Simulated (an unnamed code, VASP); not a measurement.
# Mn3O4 (Hausmannite): VASP beside the unnamed code, part 2 of 2

Wanted: the spread between two codes on one cell, functional and k mesh. The cell is taken from a series of VASP runs on this material, whose earlier steps may have relaxed, scaled or displaced it; both programs get it as it stands.

VASP 6.6.1 and the unnamed code.

So far. Step 2 (unnamed code: single point, PBE, DFT+U): The run ends at a pressure of 9.40 GPa, with forces up to 0.31 eV/Å.

In doubt: warnings of the run leave room for a lower electronic state, so energies may not be the lowest and differences between runs may mislead.

**3. VASP: single point, PBE, DFT+U**

Level of this step: PBE, DFT+U (Mn d 4 eV), spin-polarised from a ferrimagnetic start; plane waves and PAW (Mn_pv, O) (VASP).

The same cell, functional, mesh and smearing now go to VASP, with its own data sets and cutoff.

Lines of VASP's logs that name or quote its potential files are left out.

INCAR

```
SYSTEM = Mn3O4
PREC = Normal
ENCUT = 480
EDIFF = 1E-06
NELM = 150
ISMEAR = -1
SIGMA = 0.05
LREAL = .FALSE.
ALGO = Normal
GGA = PE
NBANDS = 85
ISPIN = 2
MAGMOM = 4.5 -4.5 4.5 4.5 4.5 4.5 0 0 0 0 0 0 0 0
LDAU = .TRUE.
LDAUTYPE = 2
LDAUL = 2 -1
LDAUU = 4 0
LDAUJ = 0 0
LDAUPRINT = 1
LASPH = .TRUE.
LMAXMIX = 4
LORBIT = 11
LWAVE = .FALSE.
LCHARG = .FALSE.
KPAR = 4
AMIX = 0.2
BMIX = 1E-04
AMIX_MAG = 0.8
BMIX_MAG = 1E-04
```

POSCAR

```
Mn3O4
1.0
   -2.8825000000      2.8825000000      4.7210000000
    2.8825000000     -2.8825000000      4.7210000000
    2.8825000000      2.8825000000     -4.7210000000
Mn O
6 8
Direct
    0.0000000000      0.0000000000      0.0000000000
    0.7500000000      0.2500000000      0.5000000000
    0.8750000000      0.6250000000      0.2500000000
    0.3750000000      0.6250000000      0.2500000000
    0.3750000000      0.6250000000      0.7500000000
    0.3750000000      0.1250000000      0.7500000000
    0.6061000000      0.3839000000      0.2222000000
    0.1339000000      0.4117000000      0.2778000000
    0.1617000000      0.3839000000      0.7778000000
    0.1339000000      0.8561000000      0.7222000000
    0.1439000000      0.8661000000      0.2778000000
    0.6161000000      0.3939000000      0.7778000000
    0.5883000000      0.8661000000      0.7222000000
    0.6161000000      0.8383000000      0.2222000000
```

KPOINTS

```
Automatic mesh
0
Gamma
6 6 6
0 0 0
```

The projector-augmented-wave data sets are Mn_pv and O (PBE family, release 64).

Started as:

```sh
> mpirun -np 4 vasp_std
```

Numbers of over 12 decimals in the logs are rounded to 6 here.

Log:

```text
[banner, memory and clock lines left out]
running    4 mpi-ranks, on    1 nodes
 distrk:  each k-point on    1 cores,    4 groups
 distr:  one band on    1 cores,    1 groups

 POSCAR found type information on POSCAR MnO
 POSCAR found :  2 types and      14 ions
 LDA part: xc-table for (Slater+PW92), standard interpolation
 POSCAR, INCAR and KPOINTS ok, starting setup
 FFT: planning ... GRIDC
 FFT: planning ... GRID_SOFT
 FFT: planning ... GRID
 WAVECAR not read
 entering main loop
       N       E                     dE             d eps       ncg     rms          rms(c)
DAV:   1     0.182046995792E+04    0.18205E+04   -0.64425E+04 10520   0.171E+03
DAV:   2     0.131819357713E+03   -0.16887E+04   -0.15486E+04 10352   0.530E+02
DAV:   3    -0.109699028954E+03   -0.24152E+03   -0.23046E+03 11289   0.204E+02
DAV:   4    -0.122528366105E+03   -0.12829E+02   -0.12660E+02 11592   0.454E+01
DAV:   5    -0.122725959816E+03   -0.19759E+00   -0.19725E+00 11239   0.636E+00    0.510E+01
DAV:   6    -0.107456769845E+03    0.15269E+02   -0.45621E+01 12830   0.404E+01    0.369E+01
DAV:   7    -0.106393813772E+03    0.10630E+01   -0.20525E+01 12943   0.249E+01    0.317E+01
DAV:   8    -0.106464353535E+03   -0.70540E-01   -0.45639E+00 10918   0.176E+01    0.212E+01
DAV:   9    -0.106547799713E+03   -0.83446E-01   -0.20482E+00 11689   0.167E+01    0.173E+01
DAV:  10    -0.106303249467E+03    0.24455E+00   -0.64789E-01 11814   0.777E+00    0.391E+00
DAV:  11    -0.106301694911E+03    0.15546E-02   -0.26782E-01 13003   0.313E+00    0.782E-01
DAV:  12    -0.106301479982E+03    0.21493E-03   -0.29177E-02 10760   0.103E+00    0.623E-01
DAV:  13    -0.106300621352E+03    0.85863E-03   -0.56583E-03 10953   0.524E-01    0.418E-01
DAV:  14    -0.106300290692E+03    0.33066E-03   -0.55800E-03 11271   0.303E-01    0.250E-01
DAV:  15    -0.106300205657E+03    0.85035E-04   -0.51487E-04 11054   0.157E-01    0.113E-01
DAV:  16    -0.106300146126E+03    0.59531E-04   -0.33715E-04 12539   0.933E-02    0.492E-02
DAV:  17    -0.106300148603E+03   -0.24772E-05   -0.11586E-04 10754   0.638E-02    0.254E-02
DAV:  18    -0.106300146147E+03    0.24567E-05   -0.13657E-05 10634   0.232E-02    0.216E-02
DAV:  19    -0.106300145448E+03    0.69890E-06   -0.65203E-06  9838   0.151E-02
   1 F= -.10630015E+03 E0= -.10630014E+03  d E =-.330191E-05  mag=    16.0000
```

From OUTCAR (step 3):

```text
ion  position               nearest neighbor table
   1  0.000  0.000  0.000-  10 2.04  11 2.04   8 2.04  13 2.04
   2  0.750  0.250  0.500-   7 2.04  12 2.04   9 2.04  14 2.04
   3  0.875  0.625  0.250-   8 1.93  14 1.93  12 1.93  10 1.93   7 2.28  11 2.28   5 2.88   5 2.88
                             6 3.12   4 3.12   4 3.12   6 3.12
   4  0.375  0.625  0.250-   7 1.93  11 1.93   9 1.93  13 1.93   8 2.28  14 2.28   6 2.88   6 2.88
                             3 3.12   5 3.12   5 3.12   3 3.12
   5  0.375  0.625  0.750-  10 1.93  12 1.93   8 1.93  14 1.93  13 2.28   9 2.28   3 2.88   3 2.88
                             6 3.12   4 3.12   6 3.12   4 3.12
   6  0.375  0.125  0.750-   9 1.93  13 1.93  11 1.93   7 1.93  12 2.28  10 2.28   4 2.88   4 2.88
                             5 3.12   5 3.12   3 3.12   3 3.12
   7  0.606  0.384  0.222-   4 1.93   6 1.93   2 2.04   3 2.28
   8  0.134  0.412  0.278-   3 1.93   5 1.93   1 2.04   4 2.28
   9  0.162  0.384  0.778-   6 1.93   4 1.93   2 2.04   5 2.28
  10  0.134  0.856  0.722-   3 1.93   5 1.93   1 2.04   6 2.28
  11  0.144  0.866  0.278-   4 1.93   6 1.93   1 2.04   3 2.28
  12  0.616  0.394  0.778-   3 1.93   5 1.93   2 2.04   6 2.28
  13  0.588  0.866  0.722-   6 1.93   4 1.93   1 2.04   5 2.28
  14  0.616  0.838  0.222-   3 1.93   5 1.93   2 2.04   4 2.28

  LATTYP: Found a body centered tetragonal cell.
 ALAT       =     5.7650000000
 C/A-ratio  =     1.6378143972

 Subroutine GETGRP returns: Found 16 space group operations
 (whereof  8 operations were pure point group operations)

The static configuration has the point symmetry D_2d.
 The point group associated with its full space group is D_4h.

 Found     30 irreducible k-points:

   k-points           NKPTS =     30   k-points in BZ     NKDIM =     30   number of bands    NBANDS=     85

   dimension x,y,z NGX =    36 NGY =   36 NGZ =   36
   dimension x,y,z NGXF=    72 NGYF=   72 NGZF=   72

   ENCUT  =  480.0 eV  35.28 Ry    5.94 a.u.  11.14 11.14 11.14*2*pi/ulx,y,z

   NELECT =     126.0000    total number of electrons

 k-points in reciprocal lattice and weights: Automatic mesh
   0.00000000  0.00000000  0.00000000       0.005
   0.16666667  0.00000000 -0.00000000       0.037
   0.33333333 -0.00000000  0.00000000       0.037
   0.50000000  0.00000000  0.00000000       0.019
   0.16666667  0.16666667 -0.00000000       0.037
   0.33333333  0.16666667  0.00000000       0.074
   0.50000000  0.16666667  0.00000000       0.074
  -0.33333333  0.16666667 -0.00000000       0.074
  -0.16666667  0.16666667  0.00000000       0.019
[...]
-0.33333333 -0.33333333  0.33333333       0.009
   0.50000000  0.50000000  0.50000000       0.005

atom =   1  type =  1  l = 2

 onsite density matrix

spin component  1

  0.9384  0.0000  0.0000  0.0000 -0.0000
  0.0000  0.9397  0.0000  0.0000 -0.0000
  0.0000  0.0000  0.9446  0.0000  0.0000
  0.0000  0.0000  0.0000  0.9397  0.0000
 -0.0000 -0.0000  0.0000  0.0000  0.9530

spin component  2

  0.0192 -0.0000  0.0000  0.0000  0.0000
 -0.0000  0.0656  0.0000  0.0000  0.0000
  0.0000  0.0000  0.0235  0.0000  0.0000
  0.0000  0.0000  0.0000  0.0656 -0.0000
  0.0000  0.0000  0.0000 -0.0000  0.0561

 occupancies and eigenvectors

  o =  0.0192  v =  0.0000  0.0000  0.0000  0.0000  0.0000  1.0000  0.0000  0.0000  0.0000  0.0000      0.0000  0.0000  0.0000  0.0000  0.0000  0.0000  0.0000  0.0000  0.0000  0.0000
  o =  0.0235  v =  0.0000  0.0000  0.0000  0.0000  0.0000  0.0000 -0.0000 -1.0000 -0.0000  0.0000      0.0000  0.0000  0.0000  0.0000  0.0000  0.0000  0.0000  0.0000  0.0000  0.0000
  o =  0.0561  v =  0.0000  0.0000  0.0000  0.0000  0.0000  0.0000 -0.0000 -0.0000  0.0000 -1.0000      0.0000  0.0000  0.0000  0.0000  0.0000  0.0000  0.0000  0.0000  0.0000  0.0000
  o =  0.0656  v =  0.0000  0.0000  0.0000  0.0000  0.0000  0.0000 -0.8366  0.0000 -0.5477  0.0000      0.0000  0.0000  0.0000  0.0000  0.0000  0.0000  0.0000  0.0000  0.0000  0.0000
[...]
o =  0.9791  v =  0.0000 -0.0000  0.9923  0.0946 -0.0802  0.0000  0.0000  0.0000  0.0000  0.0000      0.0000  0.0000  0.0000  0.0000  0.0000  0.0000  0.0000  0.0000  0.0000  0.0000

 average (electrostatic) potential at core
       1 -68.5041       2 -68.2045       3 -69.9680       4 -69.9680       5 -69.9680
       6 -69.9680       7 -69.7840       8 -69.8453       9 -69.7840      10 -69.8453
      11 -69.8453      12 -69.7840      13 -69.8453      14 -69.7840

 E-fermi :   5.6841

 spin component 1
 k-point     1 :       0.0000    0.0000    0.0000
  band No.  band energies     occupation
    ...
     67       3.8274      1.00000
     68       4.9774      1.00000
     69       5.0680      1.00000
     70       5.0680      1.00000
     71       5.1729      0.99996
     72       7.0714      0.00000
     73       7.0714      0.00000
     74       7.3917      0.00000
     75       7.4184      0.00000
     76       8.1727      0.00000
    ...

 k-point     2 :       0.1667    0.0000   -0.0000
  band No.  band energies     occupation
    ...
     67       3.8502      1.00000
     68       4.8579      1.00000
     69       4.9443      1.00000
     70       4.9813      1.00000
     71       5.1351      0.99998
     72       6.9686      0.00000
     73       6.9992      0.00000
     74       7.2295      0.00000
     75       7.3957      0.00000
     76       8.5605      0.00000
    ...

 k-point     3 :       0.3333   -0.0000    0.0000
  band No.  band energies     occupation
    ...
     67       3.9118      1.00000
     68       4.5211      1.00000
     69       4.7104      1.00000
     70       4.7691      1.00000
     71       5.1052      0.99999
     72       6.7832      0.00000
     73       6.8388      0.00000
     74       6.9197      0.00000
     75       7.3696      0.00000
     76       9.3696      0.00000
    ...

 k-point     4 :       0.5000    0.0000    0.0000
  band No.  band energies     occupation
    ...
     67       3.9759      1.00000
     68       4.3383      1.00000
     69       4.5744      1.00000
     70       4.6201      1.00000
     71       5.0926      0.99999
     72       6.6970      0.00000
     73       6.7380      0.00000
     74       6.7906      0.00000
     75       7.3571      0.00000
     76       9.6881      0.00000
    ...

 k-point     5 :       0.1667    0.1667   -0.0000
  band No.  band energies     occupation
    ...
     67       3.8465      1.00000
     68       4.6255      1.00000
     69       4.7181      1.00000
     70       4.8826      1.00000
     71       5.0979      0.99999
     72       6.8478      0.00000
     73       6.9215      0.00000
     74       7.1499      0.00000
     75       7.2400      0.00000
     76       9.0707      0.00000
    ...

 k-point     6 :       0.3333    0.1667    0.0000
  band No.  band energies     occupation
    ...
     67       3.9241      1.00000
     68       4.3610      1.00000
     69       4.5137      1.00000
     70       4.7127      1.00000
     71       5.0503      1.00000
     72       6.6344      0.00000
     73       6.7518      0.00000
     74       6.8469      0.00000
     75       7.1473      0.00000
     76       9.7370      0.00000
    ...

  Total       10.3375556     10.3375556      5.9261596      0.0000000      0.0000000      0.0000000
  in kB      105.5591334    105.5591334     60.5133647      0.0000000      0.0000000      0.0000000
  external PRESSURE =      90.5438771 kB  Pullay stress =       0.0000000 kB

  energy-cutoff  :      480.00
  volume of cell :      156.90
      direct lattice vectors                 reciprocal lattice vectors
    -2.882500000  2.882500000  4.721000000     0.000000000  0.173460538  0.105909765
     2.882500000 -2.882500000  4.721000000     0.173460538  0.000000000  0.105909765
     2.882500000  2.882500000 -4.721000000     0.173460538  0.173460538  0.000000000

 POSITION                                       TOTAL-FORCE (eV/Angst)
 -----------------------------------------------------------------------------------
      0.00000      0.00000      0.00000        -0.000000     -0.000000     -0.000000
      0.00000      2.88250      2.36050        -0.000000     -0.000000      0.000000
      0.00000      1.44125      5.90125        -0.000000     -0.183919     -0.065261
      1.44125     -0.00000      3.54075        -0.183919     -0.000000      0.065261
      2.88250      1.44125      1.18025        -0.000000      0.183919     -0.065261
      1.44125      2.88250     -1.18025         0.183919     -0.000000      0.065261
      0.00000      1.28098      3.62478        -0.000000      0.425803      0.046962
      1.60152     -0.00000      1.26428        -0.410571     -0.000000      0.008069
      2.88250      1.60152     -1.09622        -0.000000     -0.425803      0.046962
      4.16348      0.00000      1.26428         0.410571     -0.000000      0.008069
      2.88250     -1.28098      3.45672        -0.000000     -0.410571     -0.008069
      1.60152      2.88250      1.09622        -0.425803     -0.000000     -0.046962
      2.88250      1.28098      3.45672        -0.000000      0.410571     -0.008069
      1.28098      0.00000      5.81722         0.425803     -0.000000     -0.046962
 -----------------------------------------------------------------------------------
    total drift:                               -0.000000      0.000000     -0.000000

  FREE ENERGIE OF THE ION-ELECTRON SYSTEM (eV)
  ---------------------------------------------------
  free  energy   TOTEN  =      -106.3001454476 eV

  energy  without entropy=     -106.3001421457  energy(sigma->0) =     -106.30014380

 total charge
# of ion       s       p       d       tot
------------------------------------------
    1        0.234   6.224   4.925  11.382
    2        0.229   6.218   4.957  11.404
    3        0.303   6.345   4.855  11.502
    4        0.303   6.345   4.855  11.502
    5        0.303   6.345   4.855  11.502
    6        0.303   6.345   4.855  11.502
    7        1.563   3.496   0.000   5.059
    8        1.565   3.495   0.000   5.059
    9        1.563   3.496   0.000   5.059
   10        1.565   3.495   0.000   5.059
   11        1.565   3.495   0.000   5.059
   12        1.563   3.496   0.000   5.059
   13        1.565   3.495   0.000   5.059
   14        1.563   3.496   0.000   5.059
--------------------------------------------------
tot         14.186  65.782  29.300 109.268

 magnetization (x)
# of ion       s       p       d       tot
------------------------------------------
    1        0.036   0.056   4.476   4.568
    2       -0.021  -0.043  -4.458  -4.521
    3        0.038   0.032   3.785   3.856
    4        0.038   0.032   3.785   3.856
    5        0.038   0.032   3.785   3.856
    6        0.038   0.032   3.785   3.856
    7        0.003   0.001   0.000   0.004
    8        0.007   0.005   0.000   0.012
    9        0.003   0.001   0.000   0.004
   10        0.007   0.005   0.000   0.012
   11        0.007   0.005   0.000   0.012
   12        0.003   0.001   0.000   0.004
   13        0.007   0.005   0.000   0.012
   14        0.003   0.001   0.000   0.004
--------------------------------------------------
tot          0.209   0.166  15.160  15.535

[... 6 further parts left out ...]
```

The run ends at a pressure of 9.05 GPa, with forces up to 0.43 eV/Å.

**4. Differences**

Known differences besides the potentials themselves: U acts on the PAW sphere in VASP and on atomic orbitals in the unnamed code, so only states and trends compare; the data sets hold 138 valence electrons in the unnamed code (default PAW (the set named soft_2) files) and 126 in VASP; the cutoff is 420 eV in the unnamed code and 480 eV in VASP (PREC = Normal); site moments are counted in spheres of each program's own size. Total energies have different zeros and are not compared.

The two programs side by side:

```tsv
quantity	unnamed code	VASP	difference
pressure (GPa)	9.40	9.05	+0.35
pressure without the unnamed code's Pulay correction (GPa)	8.75	9.05	-0.30
gap on the k mesh (eV)	0.880	0.974	-0.094
total moment (μB)	16.00	16.00	0.00
moment on Mn1 (μB)	4.03	4.57	-0.54
moment on Mn2 (μB)	-4.00	-4.52	+0.52
moment on Mn3 (μB)	3.36	3.86	-0.49
moment on Mn4 (μB)	3.36	3.86	-0.49
moment on Mn5 (μB)	3.36	3.86	-0.49
moment on Mn6 (μB)	3.36	3.86	-0.49
```

Forces on 7 of the 14 atoms, those with the largest forces and the largest differences (eV/Å; atoms numbered as in POSCAR):

```tsv
atom	unnamed code x, y, z	VASP x, y, z
O7	0.000, 0.311, 0.014	0.000, 0.426, 0.047
O8	-0.307, 0.000, -0.025	-0.411, 0.000, 0.008
O9	0.000, -0.311, 0.014	0.000, -0.426, 0.047
O10	0.307, 0.000, -0.025	0.411, 0.000, 0.008
O11	0.000, -0.307, 0.025	0.000, -0.411, -0.008
O12	-0.311, 0.000, -0.014	-0.426, 0.000, -0.047
O14	0.311, 0.000, -0.014	0.426, 0.000, -0.047
```

The forces differ by 50 meV/Å r.m.s., which is 26.0 % of the r.m.s. force of 0.19 eV/Å (both taken over all components). A gap on the mesh is an upper bound, since the band edges may lie between its points. The unnamed code's pressure holds a Pulay correction of 0.65 GPa; VASP's holds none.

**5. Results**

```yaml
r_m_s_force_difference_single_point_pbe_dft_u: 50 meV/Å
difference_in_gap_on_the_k_mesh_single_point_pbe_dft_u: -0.094 eV
```

What this shows: The r.m.s. force difference is 50 meV/Å (single point, PBE, DFT+U). How closely two codes agree says nothing of how well the functional describes the real material.

[Lines on the potential files, build, host, timing and source positions are cut from VASP's logs without a mark.]

[Logs are printed without paths, hosts, clocks, repeated set-up lines and the standing remarks that a program may print on its own settings, such as how far it seeks lower states.]

[Hosts, paths, dates, database ids (printed as entryN), source tags and the programs' standing remarks are cut or masked in the printed files.]
